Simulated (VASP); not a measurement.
Wanted: the native input for a VASP 6.6.1 run.

| Property | Result |
| --- | --- |
| Task | single point |
| Functional | PBE |
| Potentials or basis | VASP PAW PBE potentials, release 64 (Y_sv, As) |
| Cutoff | 520 eV |
| k mesh | 2 × 2 × 2 |
| Occupations | gaussian, width 0.1 eV |
| Spin | no spin polarisation |
| Dipole correction | no |
| Further INCAR settings | LREAL = Auto; ALGO = Fast; EDIFF = 1e-06; NBANDS = 74 |

The structure of Y8As7 (a cell with a defect) lies in POSCAR:

```
Y8As7
1.0
    0.0000000000      5.8482840000      5.8482840000
    5.8482840000      0.0000000000      5.8482840000
    5.8482840000      5.8482840000      0.0000000000
Y As
8 7
Direct
    0.0212142570     -0.0090028118     -0.0065104567
   -0.0201250486      0.0095763133      0.5048713435
    0.0011311865      0.4983832010     -0.0020251240
    0.0011328109      0.4983848254      0.5017030637
    0.5028243327     -0.0036479932      0.0495717205
    0.5028250167     -0.0036462833      0.4504448655
    0.4899231980      0.5190030101     -0.0048680946
    0.5083942572      0.4781146059      0.5063423732
    0.2283076540      0.2710790037      0.2499033905
    0.4096305002      0.0911056132      0.7492289191
    0.2452551039      0.7447065669      0.2713196726
    0.2452546764      0.7447066524      0.7379094449
    0.7550507123      0.2544007781      0.2280345825
    0.7550504558      0.2544001796      0.7617072803
    0.7766840666      0.7228610991      0.2498249059
```

These files were run (other wordings do the same):

INCAR

```
  PREC = Accurate
  ENCUT = 520
  EDIFF = 1E-6
  ISMEAR = 0
  SIGMA = 0.1
  LREAL = Auto
  LASPH = T
  NELM = 100
  ALGO = Fast
  ISIF = 2
  LWAVE = F
  LCHARG = F
  GGA = PE
  NBANDS = 74
```

KPOINTS

```
regular mesh
0
Gamma
  2 2 2
```

Potentials or basis: VASP PAW PBE potentials, release 64 (Y_sv, As).

Launch:

```console
$ cat potpaw_PBE.64/Y_sv/POTCAR potpaw_PBE.64/As/POTCAR > POTCAR
$ mpirun -np 1 vasp_std > vasp.out
```

Results of the run:

```json
{"Pressure": "-0.2 GPa", "Largest force": "1.755 eV/Å", "Band gap on the k mesh": "none (metal or under the smearing width)"}
```

Caveat: the k mesh is coarse (spacing up to 0.47 Å⁻¹), so the values aren't converged.

Wall time 10 min on 1 thread of AMD EPYC 9R45 96-Core Processor (Zen 5), with other jobs on the host, peak memory 0.62 GiB.
